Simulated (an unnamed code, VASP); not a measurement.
# CaZn2P2 in two plane-wave programs

One calculation is typed for both programs; each brings its own data sets and cutoff. How far apart do they land?

Calculated with the unnamed code; plane waves, with VASP 6.6.1 beside it; single point at LDA.

## (1) Set-up

The structure is trigonal, space group P-3m1 (No. 164). The conventional cell has a = 4.038 Å, b = 4.038 Å, c = 6.836 Å, α = 90.00°, β = 90.00°, γ = 120.00°. Nearest to Zn lie 4 P at 2.44 to 2.54 Å. Nearest to Ca lie 6 P at 2.93 Å. Nearest to P lie 4 Zn at 2.44 to 2.54 Å and 3 Ca at 2.93 Å. Farther neighbours are not listed.

## (2) the unnamed code: single point, LDA

The unnamed code runs on its default PAW (the set named soft_2) files.

With cell and atoms fixed, the geometry can't cause a difference; cores, projectors, grids and the points listed under the comparison can.

File input.yaml:

```yaml
crystal:
  lattice:
    - [4.038, 0.0, 0.0]
    - [-2.019, 3.4970105805, 0.0]
    - [0.0, 0.0, 6.836]
  atoms:
    - { symbol: Zn, position: [0.6666666667, 0.3333333333, 0.3682] }
    - { symbol: Zn, position: [0.3333333333, 0.6666666667, 0.6318] }
    - { symbol: Ca, position: [0.0, 0.0, 0.0] }
    - { symbol: P, position: [0.6666666667, 0.3333333333, 0.7394] }
    - { symbol: P, position: [0.3333333333, 0.6666666667, 0.2606] }
hamiltonian:
  xc: lda
  pseudopotentials: { kind: paw }
kpoints:
  mp_grid: { grid: [5, 5, 3] }
scf:
  occupations: { method: gaussian, width: 0.01 }
  n_extra_bands: 5
output:
  forces: true
  stress: true
  eigenvalues: true
```

Launch:

```bash
dft run input.yaml --threads 2 --pin off --max-ram 4608MiB --backend cpu --events-out ev --progress --plain --runs-dir out
```

Numbers of over 12 decimals in the logs are rounded to 6 here.

Log:

```text
scf.n_extra_bands = 5 over 22 filled bands (N_el = 44.0): the run solves 27 bands
Engine: dft, aarch64-unknown-linux-gnu
Pseudopotentials: kind: paw
Pseudopotential: Zn, paw, valence charge 12, recommended cutoff 420 eV (normal), Zn.paw
Pseudopotential: Ca, paw, valence charge 10, recommended cutoff 420 eV (normal), Ca.paw
Pseudopotential: P, paw, valence charge 5, recommended cutoff 420 eV (normal), P.paw
Functional definition: SPW92
  exchange = slater_x
  correlation = pw_c
Crystal: 5 atoms, lattice volume = 96.531 Å³
Basis set: ecut = 420 eV, 1883 PW (Γ)
Bands: 27, of which v1, the nominal top of the filled ones, is band 22 counted from 1 (21 counted from 0)
Symmetry: 12 space group operations
Space group: P-3m1 (ITA 164), of the structure as read, at distance tolerance 4.6e-5 Å
k-points: 12 of 75
Non-local potential: Zn, projectors of the file, l = 0: 2, l = 1: 2, l = 2: 3, l = 3: 1
Non-local potential: Ca, projectors of the file, l = 0: 3, l = 1: 2, l = 2: 2
Non-local potential: P, projectors of the file, l = 0: 2, l = 1: 2, l = 2: 2
PAW form: soft (Blöchl's): semilocal exchange-correlation on the pseudo side does not see the compensation charge
PAW frozen core: Zn, regenerated for the run's functional, and the local potential with it (the file was generated under x = pbe(κ = 0.804, μ = 0.219515), c = pbe(β = 0.066725))
PAW frozen core: Ca, regenerated for the run's functional, and the local potential with it (the file was generated under x = pbe(κ = 0.804, μ = 0.219515), c = pbe(β = 0.066725))
PAW frozen core: P, regenerated for the run's functional, and the local potential with it (the file was generated under x = pbe(κ = 0.804, μ = 0.219515), c = pbe(β = 0.066725))
PAW one-centre angular grid: Zn, 590 points (default); XC on 64 Gauss nodes
PAW one-centre angular grid: Ca, 110 points (default); XC on 64 Gauss nodes
PAW one-centre angular grid: P, 110 points (default); XC on 64 Gauss nodes
Initial density: superposition of atomic densities (neutral atoms: chi_scale 0, normalization atom), corrected by the library's trained network
Initial wavefunctions: pseudopotential atomic-orbital guess
Functional: x = slater, c = lda
SCF iter   1: F=—  HF=-9720.609554 eV  |F-HF|=—  |Δ(HF+E_count)|=         —  Δρ=5.92e-3  dr2=3.38e-2  ethr=1.77e-3  ⟨swp⟩=10.2  Hψ=1934  notcnv=0
preconditioner: auto → Resta (q_TF=auto, 2.393 Å⁻¹)  ε∞=5.7  [insulator: Δε(μ)=0.761 eV  Ē_g=11.243 eV  σ=0.010 eV  W_gap=1.00  n_scr=22 (ndim 8)  ℏωp=24.5 eV  f_vac=0.008  D(μ)=0.00/eV (n_scr^D=0)  ε∞_Penn≈5.7]
SCF iter   2: F=—  HF=-9720.601177 eV  |F-HF|=—  |Δ(HF+E_count)|=   8.38e-3  Δρ=2.99e-3  dr2=9.15e-3  ethr=7.67e-5  ⟨swp⟩=3.0  Hψ=617  notcnv=0  defer=12
SCF iter   3: F=—  HF=-9720.599578 eV  |F-HF|=—  |Δ(HF+E_count)|=   1.60e-3  Δρ=1.73e-3  dr2=1.53e-3  ethr=2.08e-5  ⟨swp⟩=3.2  Hψ=591  notcnv=0  defer=12
SCF iter   4: F=—  HF=-9720.598810 eV  |F-HF|=—  |Δ(HF+E_count)|=   7.68e-4  Δρ=3.89e-4  dr2=1.05e-4  ethr=3.49e-6  ⟨swp⟩=2.1  Hψ=561  notcnv=0  defer=12
SCF iter   5: F=—  HF=-9720.598788 eV  |F-HF|=—  |Δ(HF+E_count)|=   2.14e-5  Δρ=1.19e-4  dr2=1.70e-5  ethr=2.38e-7  ⟨swp⟩=2.0  Hψ=517  notcnv=0  defer=12
SCF iter   6: F=—  HF=-9720.598783 eV  |F-HF|=—  |Δ(HF+E_count)|=   5.11e-6  Δρ=3.41e-5  dr2=1.49e-6  ethr=3.86e-8  ⟨swp⟩=2.0  Hψ=344  notcnv=0  defer=12
SCF iter   7: F=-9720.598784 eV  HF=-9720.598784 eV  |F-HF|=2.05e-8  |Δ(HF+E_count)|=   3.15e-7  Δρ=7.03e-6  dr2=7.30e-8  ethr=2.27e-10  ⟨swp⟩=8.8  Hψ=1718  notcnv=0
SCF 1 converged in 7 iterations: F = -9720.598784 eV  dr2 = 7.30e-8
  greatest PAW one-centre occupation: 0.996 electrons in one spin orbital (limit 2), on the Ca atom at site 2 (counted from 0), in its partial waves of l = 0
SCF converged after 7 iterations
Free energy (F): -9720.598784 eV
Harris-Foulkes:  -9720.598784 eV  (|F-HF|=2.05e-8)
Internal energy: -9720.598784 eV  (E = F + TS)
E sigma→0 (E₀):  -9720.598784 eV
Fermi energy:    8.511937 eV
--- Per-component energies (eV) ---
  E_band       = -77.756092
  E_kinetic    = 681.829733
  E_local      = -4644.916901  (includes V_loc(G=0)·N_el)
  E_nonlocal   = 1367.996132
  E_hartree    = 1896.298789
  E_xc         = -529.966697
  E_vxc        = -400.549121  (∫ρ·V_xc dr)
  E_paw        = -5406.466165  (= ΣΔE_a)
  E_vpaw       = -874.706969  (= ΣTr[D̂ρ^β])
  E_aug_tail   = -0.000754  (compensation charges beyond the density's cutoff)
  E_ewald      = -3089.005072
  E_core_change = 3.632151  (= ΣΔE_core)
  E_smearing   = -0.000000  (= −TS)
  E_closure    = -0.000000  (closes the sum)
  Σ components = -9720.598784   (vs F -9720.598784, Δ=0.00e0)
--- Forces (eV/Å), atoms counted from 1 ---
  atom   1  Zn     0.00000000     0.00000000    -0.02552855
  atom   2  Zn     0.00000000    -0.00000000     0.02552855
  atom   3  Ca     0.00000000     0.00000000     0.00000000
  atom   4  P      0.00000000     0.00000000    -0.24509329
  atom   5  P     -0.00000000    -0.00000000     0.24509329
  max |Σ_I F_I| component: 1.85e-17 eV/Å
--- Stress (GPa, compression-positive) ---
       -5.612570       0.000000      -0.000000
        0.000000      -5.612570      -0.000000
       -0.000000       0.000000      -5.673232
  P = ⅓ Tr σ = -5.6328 GPa (-56.328 kbar)
--- Band table (eV; the first three rows and the last of 12) ---
  k-point 0: bands = [... 18 lower, 6.7514, 8.0095, 8.0957, 8.0957, 8.9281, 9.6060, 10.2107, 10.6879, ... 1 higher]
  k-point 1: bands = [... 18 lower, 7.0003, 7.0003, 7.6354, 7.6354, 8.9633, 10.1571, 10.7638, 10.7638, ... 1 higher]
  k-point 2: bands = [... 18 lower, 5.9789, 6.3359, 7.3718, 7.3944, 9.6572, 10.2221, 11.1414, 11.3312, ... 1 higher]
  k-point 11: bands = [... 18 lower, 4.4272, 5.4294, 5.9007, 6.3869, 9.9177, 10.4289, 11.4072, 11.6554, ... 1 higher]
```

It took 2.1 s on 2 threads of Arm Neoverse V1, shared host; peak memory 0.35 GiB.

The run ends at a pressure of -5.63 GPa, with forces up to 0.25 eV/Å.

## (3) VASP: single point, LDA

The same cell, functional (in two slightly different forms), mesh and smearing now go to VASP, with its own data sets and cutoff.

Lines of VASP's logs that name or quote its potential files are left out.

File INCAR:

```
SYSTEM = CaZn2P2
PREC = Accurate
ENCUT = 400
EDIFF = 1E-07
NELM = 100
ISMEAR = 0
SIGMA = 0.01
LREAL = .FALSE.
ALGO = Normal
GGA = CA
NBANDS = 28
LORBIT = 11
LWAVE = .FALSE.
LCHARG = .FALSE.
KPAR = 2
```

File POSCAR:

```
CaZn2P2
1.0
    4.0380000000      0.0000000000      0.0000000000
   -2.0190000000      3.4970105805      0.0000000000
    0.0000000000      0.0000000000      6.8360000000
Zn Ca P
2 1 2
Direct
    0.6666666667      0.3333333333      0.3682000000
    0.3333333333      0.6666666667      0.6318000000
    0.0000000000      0.0000000000      0.0000000000
    0.6666666667      0.3333333333      0.7394000000
    0.3333333333      0.6666666667      0.2606000000
```

File KPOINTS:

```
Automatic mesh
0
Gamma
5 5 3
0 0 0
```

PAW data sets: Zn, Ca_sv and P (PBE family, release 64).

Launch:

```bash
mpirun -np 2 vasp_std
```

Log:

```text
[banner, memory and clock lines left out]
running    2 mpi-ranks, on    1 nodes
 distrk:  each k-point on    1 cores,    2 groups
 distr:  one band on    1 cores,    1 groups

 POSCAR found type information on POSCAR ZnCaP
 POSCAR found :  3 types and       5 ions
|                                                                             |
|               ----> ADVICE to this user running VASP <----                  |
|                                                                             |
|     You enforced a specific xc type in the INCAR file but a different       |
|     [... a line on the potential file left out ...]
|     I HOPE YOU KNOW WHAT YOU ARE DOING!                                     |
|                                                                             |

 LDA part: xc-table for (Slater(with rela. corr.)+CA(PZ))
 , standard interpolation
 POSCAR, INCAR and KPOINTS ok, starting setup
 FFT: planning ... GRIDC
 FFT: planning ... GRID_SOFT
 FFT: planning ... GRID
 WAVECAR not read
 entering main loop
       N       E                     dE             d eps       ncg     rms          rms(c)
DAV:   1     0.273770364062E+03    0.27377E+03   -0.17970E+04   672   0.153E+03
DAV:   2    -0.190518875350E+01   -0.27568E+03   -0.26849E+03   680   0.354E+02
DAV:   3    -0.224112275485E+02   -0.20506E+02   -0.20232E+02   808   0.104E+02
DAV:   4    -0.232204807324E+02   -0.80925E+00   -0.80641E+00  1112   0.167E+01
DAV:   5    -0.232334110707E+02   -0.12930E-01   -0.12923E-01   912   0.192E+00    0.752E+00
DAV:   6    -0.216706785198E+02    0.15627E+01   -0.71941E+00   856   0.565E+01    0.632E+00
DAV:   7    -0.216929301251E+02   -0.22252E-01   -0.23657E+00   748   0.112E+01    0.317E+00
DAV:   8    -0.216768495841E+02    0.16081E-01   -0.90305E-02  1048   0.299E+00    0.116E+00
DAV:   9    -0.216726558871E+02    0.41937E-02   -0.16343E-02   884   0.182E+00    0.141E-01
DAV:  10    -0.216727278910E+02   -0.72004E-04   -0.13476E-03   840   0.268E-01    0.949E-02
DAV:  11    -0.216727440283E+02   -0.16137E-04   -0.13960E-04  1108   0.650E-02    0.338E-02
DAV:  12    -0.216727479307E+02   -0.39024E-05   -0.18922E-05   904   0.364E-02    0.860E-03
DAV:  13    -0.216727471344E+02    0.79636E-06   -0.32906E-06   936   0.115E-02    0.294E-03
DAV:  14    -0.216727471012E+02    0.33127E-07   -0.10150E-06   832   0.542E-03    0.104E-03
DAV:  15    -0.216727470922E+02    0.90249E-08   -0.19584E-07   576   0.414E-03
   1 F= -.21672747E+02 E0= -.21672747E+02  d E =-.154787E-34
```

Hardware: 2 MPI ranks of AMD EPYC 9R45 (Zen 5), shared host.

Parts of OUTCAR (step 3):

```text
ion  position               nearest neighbor table
   1  0.667  0.333  0.368-   5 2.44   5 2.44   5 2.44   4 2.54   2 2.95   2 2.95   2 2.95
   2  0.333  0.667  0.632-   4 2.44   4 2.44   4 2.44   5 2.54   1 2.95   1 2.95   1 2.95
   3  0.000  0.000  0.000-   4 2.93   5 2.93   4 2.93   5 2.93   4 2.93   5 2.93
   4  0.667  0.333  0.739-   2 2.44   2 2.44   2 2.44   1 2.54   3 2.93   3 2.93   3 2.93
   5  0.333  0.667  0.261-   1 2.44   1 2.44   1 2.44   2 2.54   3 2.93   3 2.93   3 2.93

  LATTYP: Found a hexagonal cell.
 ALAT       =     4.0380000000
 C/A-ratio  =     1.6929172858

 Subroutine GETGRP returns: Found 12 space group operations
 (whereof 12 operations were pure point group operations)

The static configuration has the point symmetry D_3d.

 Found     12 irreducible k-points:

   k-points           NKPTS =     12   k-points in BZ     NKDIM =     12   number of bands    NBANDS=     28

   dimension x,y,z NGX =    28 NGY =   28 NGZ =   48
   dimension x,y,z NGXF=    56 NGYF=   56 NGZF=   96

   ENCUT  =  400.0 eV  29.40 Ry    5.42 a.u.   6.58  6.58 11.15*2*pi/ulx,y,z

   NELECT =      44.0000    total number of electrons

 k-points in reciprocal lattice and weights: Automatic mesh
   0.00000000  0.00000000  0.00000000       0.013
   0.20000000 -0.00000000  0.00000000       0.080
   0.40000000 -0.00000000  0.00000000       0.080
   0.20000000  0.20000000  0.00000000       0.080
   0.40000000  0.20000000  0.00000000       0.080
   0.00000000  0.00000000  0.33333333       0.027
   0.20000000 -0.00000000  0.33333333       0.080
   0.00000000  0.20000000  0.33333333       0.080
   0.40000000 -0.00000000  0.33333333       0.080
   0.00000000  0.40000000  0.33333333       0.080
   0.20000000  0.20000000  0.33333333       0.160
   0.40000000  0.20000000  0.33333333       0.160

 average (electrostatic) potential at core
       1 -35.1261       2 -35.1261       3 -45.1980       4 -83.8405       5 -83.8405

 E-fermi :   3.9905

 k-point     1 :       0.0000    0.0000    0.0000
  band No.  band energies     occupation
    ...
     18       2.5532      2.00000
     19       2.5532      2.00000
     20       3.8182      2.00000
     21       3.9060      2.00000
     22       3.9060      2.00000
     23       4.7602      0.00000
     24       5.4363      0.00000
     25       6.0254      0.00000
     26       6.4996      0.00000
     27       6.4996      0.00000
    ...

 k-point     2 :       0.2000   -0.0000    0.0000
  band No.  band energies     occupation
    ...
     18       0.6142      2.00000
     19       1.7891      2.00000
     20       2.1384      2.00000
     21       3.1773      2.00000
     22       3.2002      2.00000
     23       5.4697      0.00000
     24       6.0430      0.00000
     25       6.9610      0.00000
     26       7.1464      0.00000
     27       7.2239      0.00000
    ...

 k-point     3 :       0.4000   -0.0000    0.0000
  band No.  band energies     occupation
    ...
     18      -0.4659      2.00000
     19       0.4494      2.00000
     20       1.5340      2.00000
     21       1.9817      2.00000
     22       2.5116      2.00000
     23       4.7529      0.00000
     24       6.5905      0.00000
     25       6.9148      0.00000
     26       8.0188      0.00000
     27       8.0709      0.00000
    ...

  Total       -3.2590456     -3.2590456     -3.3298757      0.0000000      0.0000000      0.0000000
  in kB      -54.0923316    -54.0923316    -55.2679419      0.0000000      0.0000000      0.0000000
  external PRESSURE =     -54.4842017 kB  Pullay stress =       0.0000000 kB

  energy-cutoff  :      400.00
  volume of cell :       96.53
      direct lattice vectors                 reciprocal lattice vectors
     4.038000000  0.000000000  0.000000000     0.247647350  0.142979264  0.000000000
    -2.019000000  3.497010581  0.000000000     0.000000000  0.285958529  0.000000000
     0.000000000  0.000000000  6.836000000     0.000000000  0.000000000  0.146284377

 POSITION                                       TOTAL-FORCE (eV/Angst)
 -----------------------------------------------------------------------------------
      2.01900      1.16567      2.51702         0.000000      0.000000     -0.024502
     -0.00000      2.33134      4.31898        -0.000000      0.000000      0.024502
      0.00000      0.00000      0.00000        -0.000000      0.000000      0.000000
      2.01900      1.16567      5.05454        -0.000000      0.000000     -0.224487
     -0.00000      2.33134      1.78146        -0.000000      0.000000      0.224487
 -----------------------------------------------------------------------------------
    total drift:                                0.000000     -0.000000      0.000000

  FREE ENERGIE OF THE ION-ELECTRON SYSTEM (eV)
  ---------------------------------------------------
  free  energy   TOTEN  =       -21.6727470922 eV

  energy  without entropy=      -21.6727470922  energy(sigma->0) =      -21.67274709

 total charge
# of ion       s       p       d       tot
------------------------------------------
    1        0.553   0.488   9.768  10.809
    2        0.553   0.488   9.768  10.809
    3        2.033   5.840   0.284   8.157
    4        1.010   1.502   0.000   2.512
    5        1.010   1.502   0.000   2.512
--------------------------------------------------
tot          5.160   9.820  19.821  34.801

[... 3 further parts left out ...]
```

The PAW data sets were made with PBE, though LDA sets exist; this is a small mismatch.

## (4) Comparison

Known differences besides the potentials themselves: the two LDA forms differ slightly; the cutoff is 420 eV in the unnamed code and 400 eV in VASP; the unnamed code makes its cores anew for this functional, VASP keeps those of its PBE data sets; VASP's log shows a relativistic correction to its local exchange, the unnamed code's none. Total energies have different zeros and are not compared.

Both answers:

```
              quantity  unnamed  VASP  difference
        pressure (GPa)   -5.63  -5.45       -0.18
gap on the k mesh (eV)   0.832  0.847      -0.015
```

Forces (eV/Å; atoms numbered as in POSCAR):

```csv
atom,"unnamed code x, y, z","VASP x, y, z"
Zn1,"0.000, 0.000, -0.026","0.000, 0.000, -0.025"
Zn2,"0.000, 0.000, 0.026","0.000, 0.000, 0.025"
Ca3,"0.000, 0.000, 0.000","0.000, 0.000, 0.000"
P4,"0.000, 0.000, -0.245","0.000, 0.000, -0.224"
P5,"0.000, 0.000, 0.245","0.000, 0.000, 0.224"
```

The forces differ by 7.5 meV/Å r.m.s., which is 9.1 % of the r.m.s. force of 0.08 eV/Å (both taken over all components). A gap on the mesh is an upper bound, since the band edges may lie between its points. The unnamed code's pressure holds a Pulay correction of 0.04 GPa; VASP's holds none.

## (5) Summary of results

```json
{
  "r.m.s. force difference (single point, LDA)": "7.5 meV/Å"
}
```

In words: The r.m.s. force difference is 7.5 meV/Å (single point, LDA), within the 12 meV/Å picked in this series as the mark of a large difference. Such differences can come from data sets, numerical settings and the points named under the comparisons, not from the functional's error against experiment.

[Lines on the potential files, build, host, timing and source positions are cut from VASP's logs without a mark.]

[Logs are printed without paths, hosts, clocks, repeated set-up lines and the standing remarks that a program may print on its own settings, such as how far it seeks lower states.]

[Hosts, paths, dates, database ids (printed as entryN), source tags and the programs' standing remarks are cut or masked in the printed files.]

[VASP's PBE data sets in a run with another functional are called a small mismatch above; for pressures it isn't always small: they can move by 1 GPa and more.]
